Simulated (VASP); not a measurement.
# ZrZn (Pm-3m) in VASP: notebook

ZrZn is run at these levels: r2SCAN; tasks: single point.

Everything below comes from runs of VASP 6.6.1. Logs are shortened: lines on timing, memory, paths and dates and some standing lists are left out, and cuts for length are marked.

## 1. The cell of the first run

It takes space group Pm-3m (No. 221, cubic). The conventional cell has a = 3.336 Å, b = 3.336 Å, c = 3.336 Å, α = 90.00°, β = 90.00°, γ = 90.00°. Within 3.8 Å of Zr (site symmetry m-3m) lie 8 Zn at 2.89 Å and 6 Zr at 3.34 Å. Zn (site symmetry m-3m) has 8 Zr at 2.89 Å and 6 Zn at 3.34 Å within 3.8 Å.

## 2. Single point, r2SCAN

The input, POSCAR:

```
ZrZn
1.0
    3.3360000000      0.0000000000      0.0000000000
    0.0000000000      3.3360000000      0.0000000000
    0.0000000000      0.0000000000      3.3360000000
Zr Zn
1 1
Direct
    0.5000000000      0.5000000000      0.5000000000
    0.0000000000      0.0000000000      0.0000000000
```

The input, INCAR.step1:

```
SYSTEM = ZrZn
PREC = Accurate
ENCUT = 550
ISMEAR = -1
SIGMA = 0.05
LREAL = .FALSE.
LASPH = .TRUE.
NELM = 120
NBANDS = 19
GGA = PE
ALGO = Normal
EDIFF = 1E-5
LWAVE = .TRUE.
LCHARG = .FALSE.
GGA_COMPAT = .FALSE.
```

The input, INCAR.step2:

```
SYSTEM = ZrZn
PREC = Accurate
ENCUT = 550
EDIFF = 1E-6
ISMEAR = -1
SIGMA = 0.05
LREAL = .FALSE.
LASPH = .TRUE.
NELM = 120
ALGO = Normal
ISIF = 2
LWAVE = .FALSE.
LCHARG = .TRUE.
METAGGA = R2SCAN
LMIXTAU = .TRUE.
LELF = .TRUE.
LVHAR = .TRUE.
NBANDS = 19
ISTART = 1
GGA_COMPAT = .FALSE.
```

The input, KPOINTS:

```
Automatic mesh
0
Gamma
  9 9 9
  0.5 0.5 0.5
```

Potentials or basis: VASP PAW PBE potentials, release 64 (Zr_sv, Zn).

Command:

```sh
$ cat potpaw_PBE.64/Zr_sv/POTCAR potpaw_PBE.64/Zn/POTCAR > POTCAR
$ cp INCAR.step1 INCAR
$ mpirun -np 1 vasp_std > vasp.out
$ cp INCAR.step2 INCAR
$ mpirun -np 1 vasp_std > vasp.out
```

OUTCAR:

```text
SYSTEM = ZrZn
   PREC = Accurate
   ENCUT = 550
   EDIFF = 1E-6
   ISMEAR = -1
   LREAL = .FALSE.
   LASPH = .TRUE.
   NELM = 120
   ISIF = 2
   METAGGA = R2SCAN
   ISTART = 1

 ion  position               nearest neighbor table
   1  0.500  0.500  0.500-   2 2.89   2 2.89   2 2.89   2 2.89   2 2.89   2 2.89   2 2.89   2 2.89

   2  0.000  0.000  0.000-   1 2.89   1 2.89   1 2.89   1 2.89   1 2.89   1 2.89   1 2.89   1 2.89

  LATTYP: Found a simple cubic cell.
 ALAT       =     3.3360000000

  Lattice vectors:

 A1 = (   3.3360000000,   0.0000000000,   0.0000000000)
 A2 = (   0.0000000000,   3.3360000000,   0.0000000000)
 A3 = (   0.0000000000,   0.0000000000,   3.3360000000)

Analysis of symmetry for initial positions (statically):
=====================================================================
 Subroutine PRICEL returns:
 Original cell was already a primitive cell.

 Routine SETGRP: Setting up the symmetry group for a
 simple cubic supercell.

 Subroutine GETGRP returns: Found 48 space group operations
 (whereof 48 operations were pure point group operations)
 out of a pool of 48 trial point group operations.

The static configuration has the point symmetry O_h .

Analysis of symmetry for dynamics (positions and initial velocities):
=====================================================================
 Subroutine PRICEL returns:
 Original cell was already a primitive cell.

 Routine SETGRP: Setting up the symmetry group for a
 simple cubic supercell.

 Subroutine GETGRP returns: Found 48 space group operations
 (whereof 48 operations were pure point group operations)
 out of a pool of 48 trial point group operations.

The dynamic configuration has the point symmetry O_h .

 Subroutine INISYM returns: Found 48 space group operations
 (whereof 48 operations are pure point group operations),
 and found     1 'primitive' translations

----------------------------------------------------------------------------------------

                                     Primitive cell

  volume of cell :      37.1260

  direct lattice vectors                    reciprocal lattice vectors
     3.336000000  0.000000000  0.000000000     0.299760192  0.000000000  0.000000000
     0.000000000  3.336000000  0.000000000     0.000000000  0.299760192  0.000000000
[... 79 lines left out ...]
   ISPIN  =      1    spin polarized calculation?
   LNONCOLLINEAR =      F non collinear calculations
   LSORBIT =      F    spin-orbit coupling
   LASPH  =      T    aspherical Exc in radial PAW
   ENCUT  =  550.0 eV  40.42 Ry    6.36 a.u.   6.38  6.38  6.38*2*pi/ulx,y,z
   NELM   =    120;   NELMIN=  2; NELMDL=  0     # of ELM steps
   EDIFF  = 0.1E-05   stopping-criterion for ELM
   LREAL  =      F    real-space projection
   EDIFFG = 0.1E-04   stopping-criterion for IOM
   NSW    =      0    number of steps for IOM
   IBRION =     -1    ionic relax: 0-MD 1-quasi-New 2-CG
   NFREE  =      0    steps in history (QN), initial steepest desc. (CG)
   ISIF   =      2    stress and relaxation
   ISYM   =      2    0-nonsym 1-usesym 2-fastsym
   POTIM  = 0.5000    time-step for ionic-motion
   TEBEG  =    0.0;   TEEND  =   0.0 temperature during run
   PSTRESS=    0.0 pullay stress
   NELECT =      24.0000    total number of electrons
   NUPDOWN=      -1.0000    fix difference up-down
   EMIN   =  10.00;   EMAX   =-10.00  energy-range for DOS
   EFERMI =   0.00;   METHOD = LEGACY
   ISMEAR =    -1;   SIGMA  =   0.05  broadening in eV -4-tet -1-fermi 0-gaus
   EFERMI_NEDOS =   21; number of points for ismear=-14 and -15
   IALGO  =     38    algorithm
   IMIX   =      4    mixing-type and parameters
     AMIX     =   0.40;   BMIX     =  1.00
     AMIX_MAG =   1.60;   BMIX_MAG =  1.00
  volume/ion in A,a.u.               =      18.56       125.27
  Fermi-wavevector in a.u.,A,eV,Ry     =   1.415530  2.674965 27.262352  2.003726
  Thomas-Fermi vector in A             =   2.536959
   LORBIT       =      0    0 simple, 1 ext, 2 COOP (PROOUT), +10 PAW based schemes
   METAGGA = R2SCAN    functional components
   LHFCALC =     F    Hartree Fock is set to
   AEXX    =    0.0000 exact exchange contribution
   IVDW    =     0    specifies the selected vdW correction
   LEPSILON=     F    determine dielectric tensor
   LRPA    =     F    only Hartree local field effects (RPA)
 non-spin polarized calculation
  energy-cutoff  :      550.00
  volume of cell :       37.13
 maximum number of plane-waves:      1098
 NGX is ok and might be reduce to    28
   NGX = 13   NGY = 13   NGZ = 13

 number of electron      23.9999991 magnetization

 Free energy of the ion-electron system (eV)
  ---------------------------------------------------
  ext. energy  EPLUGINS =         0.00000000
  ---------------------------------------------------
  free energy    TOTEN  =       -32.30755201 eV

  energy without entropy =      -32.30473298  energy(sigma->0) =      -32.30614249

 E-fermi :   6.7395     XC(G=0): -12.4555

 val. band max:        6.6814945901   @ k =   0.5000   0.2778   0.0556
 cond. band min:       6.9248172854   @ k =   0.5000   0.1667   0.1667
 fundamental gap:      0.2433226952
 Fermi energy:         6.7394633358

 k-point     1 :       0.0556    0.0556    0.0556
  band No.  band energies     occupation
      1     -43.8799      2.00000
      2     -21.0493      2.00000
      3     -21.0464      2.00000
      4     -21.0464      2.00000
      5      -1.3894      2.00000
      6      -0.8371      2.00000
[... 505 lines left out ...]
      6      -0.6518      2.00000
[... 11 lines left out ...]
     18      15.2791      0.00000
     19      16.7851      0.00000

 [... further k-points ...]

------------------------ aborting loop because EDIFF is reached ----------------------------------------

  FORCE on cell =-STRESS in cart. coord.  units (eV):
  Direction    XX          YY          ZZ          XY          YZ          ZX
  --------------------------------------------------------------------------------------
  -------------------------------------------------------------------------------------
  Total       -0.2781036     -0.2781036     -0.2781036      0.0000000      0.0000000     -0.0000000
  in kB      -12.0015977    -12.0015977    -12.0015977      0.0000000      0.0000000     -0.0000000
  external PRESSURE =     -12.0015977 kB  Pullay stress =       0.0000000 kB

 VOLUME and BASIS-vectors are now :
 -----------------------------------------------------------------------------
  energy-cutoff  :      550.00
  volume of cell :       37.13
      direct lattice vectors                 reciprocal lattice vectors
     3.336000000  0.000000000  0.000000000     0.299760192  0.000000000  0.000000000
     0.000000000  3.336000000  0.000000000     0.000000000  0.299760192  0.000000000
     0.000000000  0.000000000  3.336000000     0.000000000  0.000000000  0.299760192

 POSITION                                       TOTAL-FORCE (eV/Angst)
 -----------------------------------------------------------------------------------
      1.66800      1.66800      1.66800         0.000000      0.000000      0.000000
      0.00000      0.00000      0.00000         0.000000      0.000000      0.000000
 -----------------------------------------------------------------------------------
    total drift:                               -0.000000      0.000000      0.000000

  FREE ENERGIE OF THE ION-ELECTRON SYSTEM (eV)
  ---------------------------------------------------
  free  energy   TOTEN  =       -32.3075520092 eV

  energy  without entropy=      -32.3047329788  energy(sigma->0) =      -32.30614249
```

OSZICAR.step1:

```text
N       E                     dE             d eps       ncg     rms          rms(c)
DAV:   1     0.190689324564E+03    0.19069E+03   -0.13358E+04  1370   0.168E+03
DAV:   2     0.303528537240E+01   -0.18765E+03   -0.18249E+03  1369   0.379E+02
DAV:   3    -0.101635514589E+02   -0.13199E+02   -0.13064E+02  1985   0.941E+01
DAV:   4    -0.108115999413E+02   -0.64805E+00   -0.64256E+00  1780   0.128E+01
DAV:   5    -0.108242357514E+02   -0.12636E-01   -0.12615E-01  1697   0.187E+00    0.107E+01
DAV:   6    -0.102641630842E+02    0.56007E+00   -0.13513E+00  1662   0.164E+01    0.443E+00
DAV:   7    -0.102058708675E+02    0.58292E-01   -0.30371E-01  1729   0.461E+00    0.104E+00
DAV:   8    -0.102018519573E+02    0.40189E-02   -0.27093E-02  1599   0.224E+00    0.695E-01
DAV:   9    -0.102012971869E+02    0.55477E-03   -0.69770E-03  1519   0.892E-01    0.661E-02
DAV:  10    -0.102012145847E+02    0.82602E-04   -0.42204E-04  1682   0.176E-01    0.483E-02
DAV:  11    -0.102012228301E+02   -0.82454E-05   -0.31522E-05  1451   0.616E-02
   1 F= -.10201223E+02 E0= -.10199668E+02  d E =-.310914E-02
```

It took 1.7 min on 1 thread of Intel Xeon 8481C, shared host; peak memory 0.18 GiB.

What came out:

- Free energy: -32.3076 eV
- Pressure: -1.2 GPa
- Band gap on the k mesh: zero (bands 12 and 13 overlap by 0.27 eV)

Caveat: the PAW data sets were made with another functional, which shifts forces and pressure a little.

## 3. Single point, r2SCAN

POSCAR is that of step 2.

The input, INCAR.step1:

```
PREC     = Accurate       # precision mode
ENCUT    = 550            # plane-wave cutoff, eV
ISMEAR   = -1             # smearing method
SIGMA    = 0.3            # smearing width, eV
LREAL    = F              # projectors in reciprocal space
LASPH    = T              # aspherical terms in the spheres
NELM     = 120            # most SCF steps
NBANDS   = 19             # bands
GGA      = PE             # functional
ALGO     = Normal         # electronic algorithm
EDIFF    = 1E-5           # SCF threshold, eV
LWAVE    = T              # write WAVECAR
LCHARG   = F              # write CHGCAR
GGA_COMPAT= F
```

The input, INCAR.step2:

```
PREC     = Accurate       # precision mode
ENCUT    = 550            # plane-wave cutoff, eV
EDIFF    = 1E-6           # SCF threshold, eV
ISMEAR   = -1             # smearing method
SIGMA    = 0.3            # smearing width, eV
LREAL    = F              # projectors in reciprocal space
LASPH    = T              # aspherical terms in the spheres
NELM     = 120            # most SCF steps
ALGO     = Normal         # electronic algorithm
ISIF     = 2              # what is computed and relaxed
LWAVE    = F              # write WAVECAR
LCHARG   = T              # write CHGCAR
METAGGA  = R2SCAN         # meta-GGA
LMIXTAU  = T            
LELF     = T              # ELF
LVHAR    = T            
NBANDS   = 19             # bands
ISTART   = 1            
GGA_COMPAT= F
```

KPOINTS is that of step 2.

Potentials or basis: VASP PAW PBE potentials, release 64 (Zr_sv, Zn).

Command:

```sh
$ cat potpaw_PBE.64/Zr_sv/POTCAR potpaw_PBE.64/Zn/POTCAR > POTCAR
$ cp INCAR.step1 INCAR
$ mpirun -np 1 vasp_std > vasp.out
$ cp INCAR.step2 INCAR
$ mpirun -np 1 vasp_std > vasp.out
```

Run time: 1.8 min. Hardware: 1 thread of Intel Xeon 8481C, shared host; peak memory 0.18 GiB.

The run converged. Its results:

```
Free energy            : -32.4588 eV
Pressure               : -0.3 GPa
Band gap on the k mesh : zero (bands 12 and 13 overlap by 0.25 eV)
```

Levels at points of the mesh, in eV from the Fermi level:
| k point | band 10 | band 11 | band 12 | band 13 | band 14 | band 15 |
| --- | --- | --- | --- | --- | --- | --- |
| (0.50, 0.50, 0.50) | -2.86 | -2.86 | -2.86 | 0.49 | 5.12 | 5.12 |

Caveat: so wide a smearing shifts energies and pressures; the PAW data sets were made with another functional, which shifts forces and pressure a little.

The gap in the log of VASP goes by the Fermi energy; the results here count the filled bands.